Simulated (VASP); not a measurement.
# VASP on Y3B: levels and jobs varied, part 6 of 6

How do the results for Y3B move with the method? The cell is invented: it takes the structure of a Materials Project entry for GdY3 (space group 221 there), with some of its atoms replaced by other elements, volume scaled by an estimate. It may not be a known or stable phase.

VASP 6.6.1, plane waves and PAW; the level of theory is named at each step.

Still holding for the runs below: The k-mesh is coarse for a metal.

So far, bulk modulus (GPa): step 13 (fit for BLYP) 51.4.

**17. Ionic relaxation at fixed cell (LDA, atoms displaced, through ASE)**

This step: LDA; plane waves and PAW (Y_sv, B); invented cell (VASP 6.6.1).

With the cell held (ISIF = 2), the atoms move to where the forces vanish. LDA, the lowest rung, knows the local density alone.

File run.py:

```python
import numpy as np
from ase.calculators.vasp import Vasp
from ase.io import read

atoms = read('Y3B.cif')

calc = Vasp(
    xc='lda',
    pp='LDA',
    prec='Accurate',
    encut=420,
    ediff=1e-06,
    nelm=100,
    ismear=0,
    sigma=0.01,
    lreal=False,
    algo='Normal',
    nbands=24,
    lorbit=11,
    lwave=False,
    lcharg=False,
    kpar=2,
    ibrion=2,
    nsw=60,
    isif=2,
    ediffg=-0.01,
    pp_version='64',
    setups={'Y': '_sv', 'B': ''},
    kpts=(5, 5, 5),
    gamma=True,
    txt='vasp.out',
)
atoms.calc = calc

print("energy (eV):", round(atoms.get_potential_energy(), 6))
print("Fermi level (eV):", round(calc.get_fermi_level(), 4))
print("forces (eV/A):")
print(np.round(atoms.get_forces(), 4))
print("stress (GPa, Voigt, tension positive):", np.round(atoms.get_stress() * 160.21766, 3))
print("cell (A, degrees):", np.round(atoms.cell.cellpar(), 4))
print("volume (A^3):", round(atoms.get_volume(), 4))
print("positions:")
print(np.round(atoms.get_scaled_positions(), 5))
```

File Y3B.cif:

```cif
data_Y3B
_cell_length_a 4.49416422
_cell_length_b 4.49416422
_cell_length_c 4.49416422
_cell_angle_alpha 90.00000000
_cell_angle_beta 90.00000000
_cell_angle_gamma 90.00000000
_space_group_name_H-M_alt 'P1'
_space_group_name_Hall 'P 1'
_space_group_IT_number 1
loop_
_space_group_symop_operation_xyz
'x,y,z'
loop_
_atom_site_label
_atom_site_type_symbol
_atom_site_symmetry_multiplicity
_atom_site_Wyckoff_symbol
_atom_site_fract_x
_atom_site_fract_y
_atom_site_fract_z
_atom_site_occupancy
Y1 Y 1 a 0.4967910000 -0.0021550000 0.5008280000 1
Y2 Y 1 a -0.0000390000 0.5019870000 0.4996400000 1
Y3 Y 1 a 0.5051100000 0.5008950000 0.0002690000 1
B1 B 1 a 0.0008070000 0.0053660000 -0.0011570000 1
```

PAW data sets: Y_sv and B (LDA family, release 64).

Run with:

```console
$ export ASE_VASP_COMMAND="mpirun -np 2 vasp_std"
$ python run.py
```

The log of the run:

```text
energy (eV): -26.626729
Fermi level (eV): 3.8131
forces (eV/A):
[[-0.0023  0.0031 -0.0046]
 [-0.0028 -0.0003  0.0077]
 [ 0.0026  0.0017 -0.0057]
 [ 0.0026 -0.0045  0.0025]]
stress (GPa, Voigt, tension positive): [ 3.644  2.274  3.544  0.152 -0.014  0.103]
cell (A, degrees): [ 4.4942  4.4942  4.4942 90.     90.     90.    ]
volume (A^3): 90.7709
positions:
[[0.50766 0.98755 0.51492]
 [0.00247 0.46808 0.49984]
 [0.50072 0.46623 0.00372]
 [0.99182 0.08422 0.9811 ]]
```

Elapsed: 5.5 min, on 2 MPI ranks of Intel Xeon 6975P-C (Granite Rapids), shared host; peak memory 0.45 GiB; 11 min of CPU time.

The INCAR that ASE wrote:

```
ENCUT = 420.000000
SIGMA = 0.010000
EDIFF = 1.00e-06
EDIFFG = -1.00e-02
ALGO = Normal
PREC = Accurate
IBRION = 2
ISIF = 2
ISMEAR = 0
KPAR = 2
LORBIT = 11
NBANDS = 24
NELM = 100
NSW = 60
LCHARG = .FALSE.
LWAVE = .FALSE.
LREAL = .FALSE.
```

The KPOINTS that ASE wrote:

```
KPOINTS created by Atomic Simulation Environment
0
Gamma
5 5 5
0 0 0
```

VASP's own log, vasp.out:

```text
[banner, memory and clock lines left out]
running    2 mpi-ranks, on    1 nodes
 distrk:  each k-point on    1 cores,    2 groups
 distr:  one band on    1 cores,    1 groups

 POSCAR found type information on POSCAR Y B
 POSCAR found :  2 types and       4 ions
 LDA part: xc-table for (Slater(with rela. corr.)+CA(PZ))
 , standard interpolation
 POSCAR, INCAR and KPOINTS ok, starting setup
 FFT: planning ... GRIDC
 FFT: planning ... GRID_SOFT
 FFT: planning ... GRID
 WAVECAR not read
 entering main loop
       N       E                     dE             d eps       ncg     rms          rms(c)
DAV:   1     0.151881929795E+03    0.15188E+03   -0.16574E+04  3024   0.126E+03
DAV:   2    -0.124271282160E+02   -0.16431E+03   -0.16071E+03  3520   0.300E+02
DAV:   3    -0.276536463115E+02   -0.15227E+02   -0.14836E+02  5600   0.525E+01
DAV:   4    -0.281839114571E+02   -0.53027E+00   -0.52096E+00  4080   0.109E+01
DAV:   5    -0.281983696363E+02   -0.14458E-01   -0.14452E-01  4728   0.162E+00    0.387E+01
DAV:   6    -0.266692481521E+02    0.15291E+01   -0.10411E+01  3768   0.939E+00    0.287E+01
DAV:   7    -0.265629556775E+02    0.10629E+00   -0.17514E+00  4376   0.474E+00    0.110E+01
DAV:   8    -0.265739547724E+02   -0.10999E-01   -0.16959E-01  4840   0.183E+00    0.139E+00
DAV:   9    -0.265719607090E+02    0.19941E-02   -0.35427E-02  4048   0.101E+00    0.346E-01
DAV:  10    -0.265712884524E+02    0.67226E-03   -0.33228E-03  4400   0.314E-01    0.161E-01
DAV:  11    -0.265711310544E+02    0.15740E-03   -0.82328E-04  4424   0.106E-01    0.622E-02
DAV:  12    -0.265711200053E+02    0.11049E-04   -0.56516E-05  4184   0.495E-02    0.169E-02
DAV:  13    -0.265711211190E+02   -0.11137E-05   -0.10666E-05  4792   0.127E-02    0.815E-03
DAV:  14    -0.265711201843E+02    0.93466E-06   -0.10015E-05  3504   0.897E-03    0.196E-03
DAV:  15    -0.265711201438E+02    0.40515E-07   -0.38491E-07  2624   0.270E-03
   1 F= -.26571120E+02 E0= -.26571000E+02  d E =-.265711E+02
 curvature:   0.00 expect dE= 0.000E+00 dE for cont linesearch  0.000E+00
 trial: gam= 0.00000 g(F)=  0.287E-02 g(S)=  0.000E+00 ort = 0.000E+00 (trialstep = 0.100E+01)
 search vector abs. value=  0.287E-02
 bond charge predicted
       N       E                     dE             d eps       ncg     rms          rms(c)
DAV:   1    -0.265714839381E+02   -0.36375E-03   -0.29910E-01  3024   0.414E+00    0.174E-01
DAV:   2    -0.265730933356E+02   -0.16094E-02   -0.16885E-02  4016   0.769E-01    0.136E-01
DAV:   3    -0.265730676658E+02    0.25670E-04   -0.38972E-04  4008   0.123E-01    0.857E-02
DAV:   4    -0.265730409537E+02    0.26712E-04   -0.75221E-05  4096   0.833E-02    0.227E-02
DAV:   5    -0.265730421330E+02   -0.11793E-05   -0.20603E-05  3824   0.316E-02    0.617E-03
DAV:   6    -0.265730420924E+02    0.40643E-07   -0.42799E-06  3712   0.129E-02
   2 F= -.26573042E+02 E0= -.26572922E+02  d E =-.192195E-02
[... from here on, the cycles between the ionic steps are left out ...]
   3 F= -.26573288E+02 E0= -.26573168E+02  d E =-.216809E-02
   4 F= -.26573287E+02 E0= -.26573167E+02  d E =-.216715E-02
   5 F= -.26573363E+02 E0= -.26573242E+02  d E =-.756909E-04
   6 F= -.26573576E+02 E0= -.26573455E+02  d E =-.288332E-03
   7 F= -.26573954E+02 E0= -.26573833E+02  d E =-.666285E-03
   8 F= -.26574513E+02 E0= -.26574393E+02  d E =-.122591E-02
   9 F= -.26574792E+02 E0= -.26574682E+02  d E =-.150508E-02
  10 F= -.26574837E+02 E0= -.26574722E+02  d E =-.154977E-02
  11 F= -.26574945E+02 E0= -.26574831E+02  d E =-.107822E-03
  12 F= -.26575288E+02 E0= -.26575177E+02  d E =-.451097E-03
  13 F= -.26576056E+02 E0= -.26575951E+02  d E =-.121859E-02
  14 F= -.26577887E+02 E0= -.26577802E+02  d E =-.304960E-02
  15 F= -.26581999E+02 E0= -.26581954E+02  d E =-.716185E-02
  16 F= -.26581149E+02 E0= -.26581036E+02  d E =-.631211E-02
  17 F= -.26583705E+02 E0= -.26583641E+02  d E =-.886794E-02
  18 F= -.26583964E+02 E0= -.26583907E+02  d E =-.912673E-02
  19 F= -.26584163E+02 E0= -.26584112E+02  d E =-.199016E-03
  20 F= -.26584674E+02 E0= -.26584629E+02  d E =-.710611E-03
  21 F= -.26585209E+02 E0= -.26585162E+02  d E =-.124515E-02
  22 F= -.26585908E+02 E0= -.26585861E+02  d E =-.698685E-03
  23 F= -.26587952E+02 E0= -.26587906E+02  d E =-.274278E-02
  24 F= -.26591791E+02 E0= -.26591746E+02  d E =-.658252E-02
  25 F= -.26598357E+02 E0= -.26598311E+02  d E =-.131484E-01
  26 F= -.26606004E+02 E0= -.26605956E+02  d E =-.207949E-01
  27 F= -.26612632E+02 E0= -.26612557E+02  d E =-.662791E-02
  28 F= -.26619028E+02 E0= -.26618983E+02  d E =-.130246E-01
  29 F= -.26619215E+02 E0= -.26619169E+02  d E =-.132110E-01
  30 F= -.26623091E+02 E0= -.26623029E+02  d E =-.387600E-02
  31 F= -.26624509E+02 E0= -.26624450E+02  d E =-.529380E-02
  32 F= -.26625168E+02 E0= -.26625112E+02  d E =-.595344E-02
  33 F= -.26625175E+02 E0= -.26625118E+02  d E =-.595965E-02
  34 F= -.26625937E+02 E0= -.26625878E+02  d E =-.762203E-03
  35 F= -.26626546E+02 E0= -.26626481E+02  d E =-.137129E-02
  36 F= -.26626737E+02 E0= -.26626669E+02  d E =-.191190E-03
  37 F= -.26626762E+02 E0= -.26626695E+02  d E =-.216323E-03
  38 F= -.26626762E+02 E0= -.26626695E+02  d E =-.216278E-03
 curvature:  -1.19 expect dE=-0.201E-04 dE for cont linesearch -0.186E-07
 trial: gam= 0.16010 g(F)=  0.169E-04 g(S)=  0.000E+00 ort =-0.219E-05 (trialstep = 0.247E+01)
 search vector abs. value=  0.241E-04
 bond charge predicted
       N       E                     dE             d eps       ncg     rms          rms(c)
DAV:   1    -0.266267685735E+02   -0.65948E-05   -0.87170E-03  3024   0.675E-01    0.348E-02
DAV:   2    -0.266267978613E+02   -0.29288E-04   -0.35177E-04  4032   0.114E-01    0.183E-02
DAV:   3    -0.266267966659E+02    0.11953E-05   -0.10971E-05  3976   0.223E-02    0.868E-03
DAV:   4    -0.266267962382E+02    0.42772E-06   -0.15050E-06  3016   0.966E-03
  39 F= -.26626796E+02 E0= -.26626729E+02  d E =-.340891E-04
 trial-energy change:   -0.000034  1 .order   -0.000034   -0.000041   -0.000026
 step:   7.0001(harm=  7.0001)  dis= 0.00218  next Energy=   -26.626820 (dE=-0.579E-04)
 reached required accuracy - stopping structural energy minimisation
```

Parts of OUTCAR (step 17):

```text
   NELECT =      36.0000    total number of electrons

 E-fermi :   3.8131

 k-point     1 :       0.0000    0.0000    0.0000
  band No.  band energies     occupation
    ...
     15       2.0987      2.00000
     16       2.6059      2.00000
     17       2.6713      2.00000
     18       2.8294      2.00000
     19       2.9798      2.00000
     20       4.5118      0.00000
     21       4.5416      0.00000
     22       5.3284      0.00000
     23       6.4480      0.00000
     24       7.5015      0.00000

  Total       -2.0645215     -1.2886059     -2.0080183     -0.0581877     -0.0858878      0.0077809
  in kB      -36.4404032    -22.7448915    -35.4430779     -1.0270576     -1.5159858      0.1373393
  external PRESSURE =     -31.5427909 kB  Pullay stress =       0.0000000 kB

 POSITION                                       TOTAL-FORCE (eV/Angst)
 -----------------------------------------------------------------------------------
      2.28151      4.43823      2.31413        -0.002348      0.003107     -0.004561
      0.01112      2.10365      2.24635        -0.002829     -0.000338      0.007695
      2.25030      2.09533      0.01673         0.002558      0.001733     -0.005677
      4.45739      0.37850      4.40923         0.002619     -0.004501      0.002543
 -----------------------------------------------------------------------------------
    total drift:                               -0.000042     -0.000230      0.000036

  FREE ENERGIE OF THE ION-ELECTRON SYSTEM (eV)
  ---------------------------------------------------
  free  energy   TOTEN  =       -26.6267962382 eV

  energy  without entropy=      -26.6266608370  energy(sigma->0) =      -26.62672854

[... 6 parts as in an earlier step ...]

[... 12 further parts left out ...]
```

The steps of the relaxation (22 of 39):

```
step  energy less that of the first step (eV)  largest force (eV/Å)
   1                                   0.0000                0.1983
   3                                  -0.0022                0.0237
   5                                  -0.0022                0.0210
   6                                  -0.0025                0.0229
   8                                  -0.0034                0.0424
  10                                  -0.0037                0.0594
  12                                  -0.0042                0.0683
  14                                  -0.0068                0.1083
  15                                  -0.0109                0.1419
  17                                  -0.0126                0.1768
  19                                  -0.0130                0.1973
  21                                  -0.0141                0.2367
  23                                  -0.0168                0.2323
  25                                  -0.0272                0.2238
  26                                  -0.0349                0.2642
  28                                  -0.0479                0.1915
  30                                  -0.0520                0.1180
  32                                  -0.0540                0.0763
  34                                  -0.0548                0.0545
  35                                  -0.0554                0.0453
  37                                  -0.0556                0.0104
  39                                  -0.0557                0.0082
```

The atoms that moved most (Å):

```
atom      dx      dy      dz  length
  B4  -0.040   0.354  -0.080   0.365
  Y3  -0.020  -0.156   0.016   0.158
  Y2   0.011  -0.152   0.001   0.153
  Y1   0.049  -0.046   0.063   0.092
```

The relaxed structure:

```xyz
4
Lattice="4.4942 0.0000 0.0000 0.0000 4.4942 0.0000 0.0000 0.0000 4.4942" Properties=species:S:1:pos:R:3 pbc="T T T"
Y     2.2815    4.4382    2.3141
Y     4.5053    2.1036    2.2464
Y     2.2503    2.0953    0.0167
B    -0.0368    0.3785    4.4092
```

Numbers from this step:

```
irreducible k-points            : 63
symmetry operations             : 1
free energy (TOTEN)             : -26.63 eV
energy at zero smearing         : -26.63 eV
Fermi energy                    : 3.813 eV
pressure                        : -3.154 GPa
SCF cycles over all ionic steps : 223
```

It ends with a largest force of 0.008 eV/Å.

From the first step to the last the energy fell by 0.056 eV, and the largest move was 0.37 Å (B4).

**18. What came out**

| Property | Result |
| --- | --- |
| pressure (PBE, 5×5×5 mesh) | -0.0437 GPa |
| bulk modulus from the fit (BLYP) | 51.4 GPa |
| volume from the fit (BLYP) | 23.7 Å³/atom |
| relaxed volume (optB88-vdW, 5×5×5 mesh, ferrimagnetic start) | 22.27 Å³/atom |
| relaxed conventional cell a, b, c (optB88-vdW, 5×5×5 mesh, ferrimagnetic start) | 4.466, 4.466, 4.466 Å |
| space group after relaxing, within 0.02 Å (optB88-vdW, 5×5×5 mesh, ferrimagnetic start) | Pm-3m (No. 221) |
| relaxed volume (PBE, 5×5×5 mesh, cell compressed) | 22.65 Å³/atom |
| relaxed conventional cell a, b, c (PBE, 5×5×5 mesh, cell compressed) | 4.491, 4.491, 4.491 Å |
| space group after relaxing, within 0.02 Å (held by the run) (PBE, 5×5×5 mesh, cell compressed) | Pm-3m (No. 221) |
| energy gained by relaxing the atoms (LDA, 5×5×5 mesh, atoms displaced) | 13.9 meV/atom |

What this shows: Total energies from different functionals or data sets have different zeros and can't be compared. Across the runs of step 12 the energy above the lowest point runs from 0 meV/atom (1.04) to 44.2 meV/atom (0.94). Fit for BLYP: The energy above the fitted minimum runs from 4.7e-5 eV/atom (at 23.6 Å³/atom) to 0.0443 eV/atom (at 21.3 Å³/atom). Full relaxation (optB88-vdW, through ASE): The cell shrank by 1.9 % in volume. Relaxing cell and atoms (PBE, cell compressed, through ASE): The cell grew by 8.5 % in volume. Ionic relaxation at fixed cell (LDA, atoms displaced, through ASE): From the first step to the last the energy fell by 0.056 eV, and the largest move was 0.37 Å (B4). Spin-orbit coupling is left out; it would split some degenerate bands. The k-sampling is coarse for a metal, so the Fermi level, moments, pressures and the shape of the cell carry errors. No search among competing phases was made. All values are for a static lattice at zero temperature.

[Lines on the potential files, build, host, timing and source positions are cut from VASP's logs without a mark.]

[Logs are printed without paths, hosts, clocks, repeated set-up lines and the standing remarks that a program may print on its own settings, such as how far it seeks lower states.]

[Hosts, paths, dates, database ids (printed as entryN), source tags and the programs' standing remarks are cut or masked in the printed files.]

[A measured line is paired with the nearest computed mode of its activity, which favours agreement.]

[In band tables of VASP the shares of atoms and orbitals are scaled to a sum of 1 inside the atoms' spheres.]
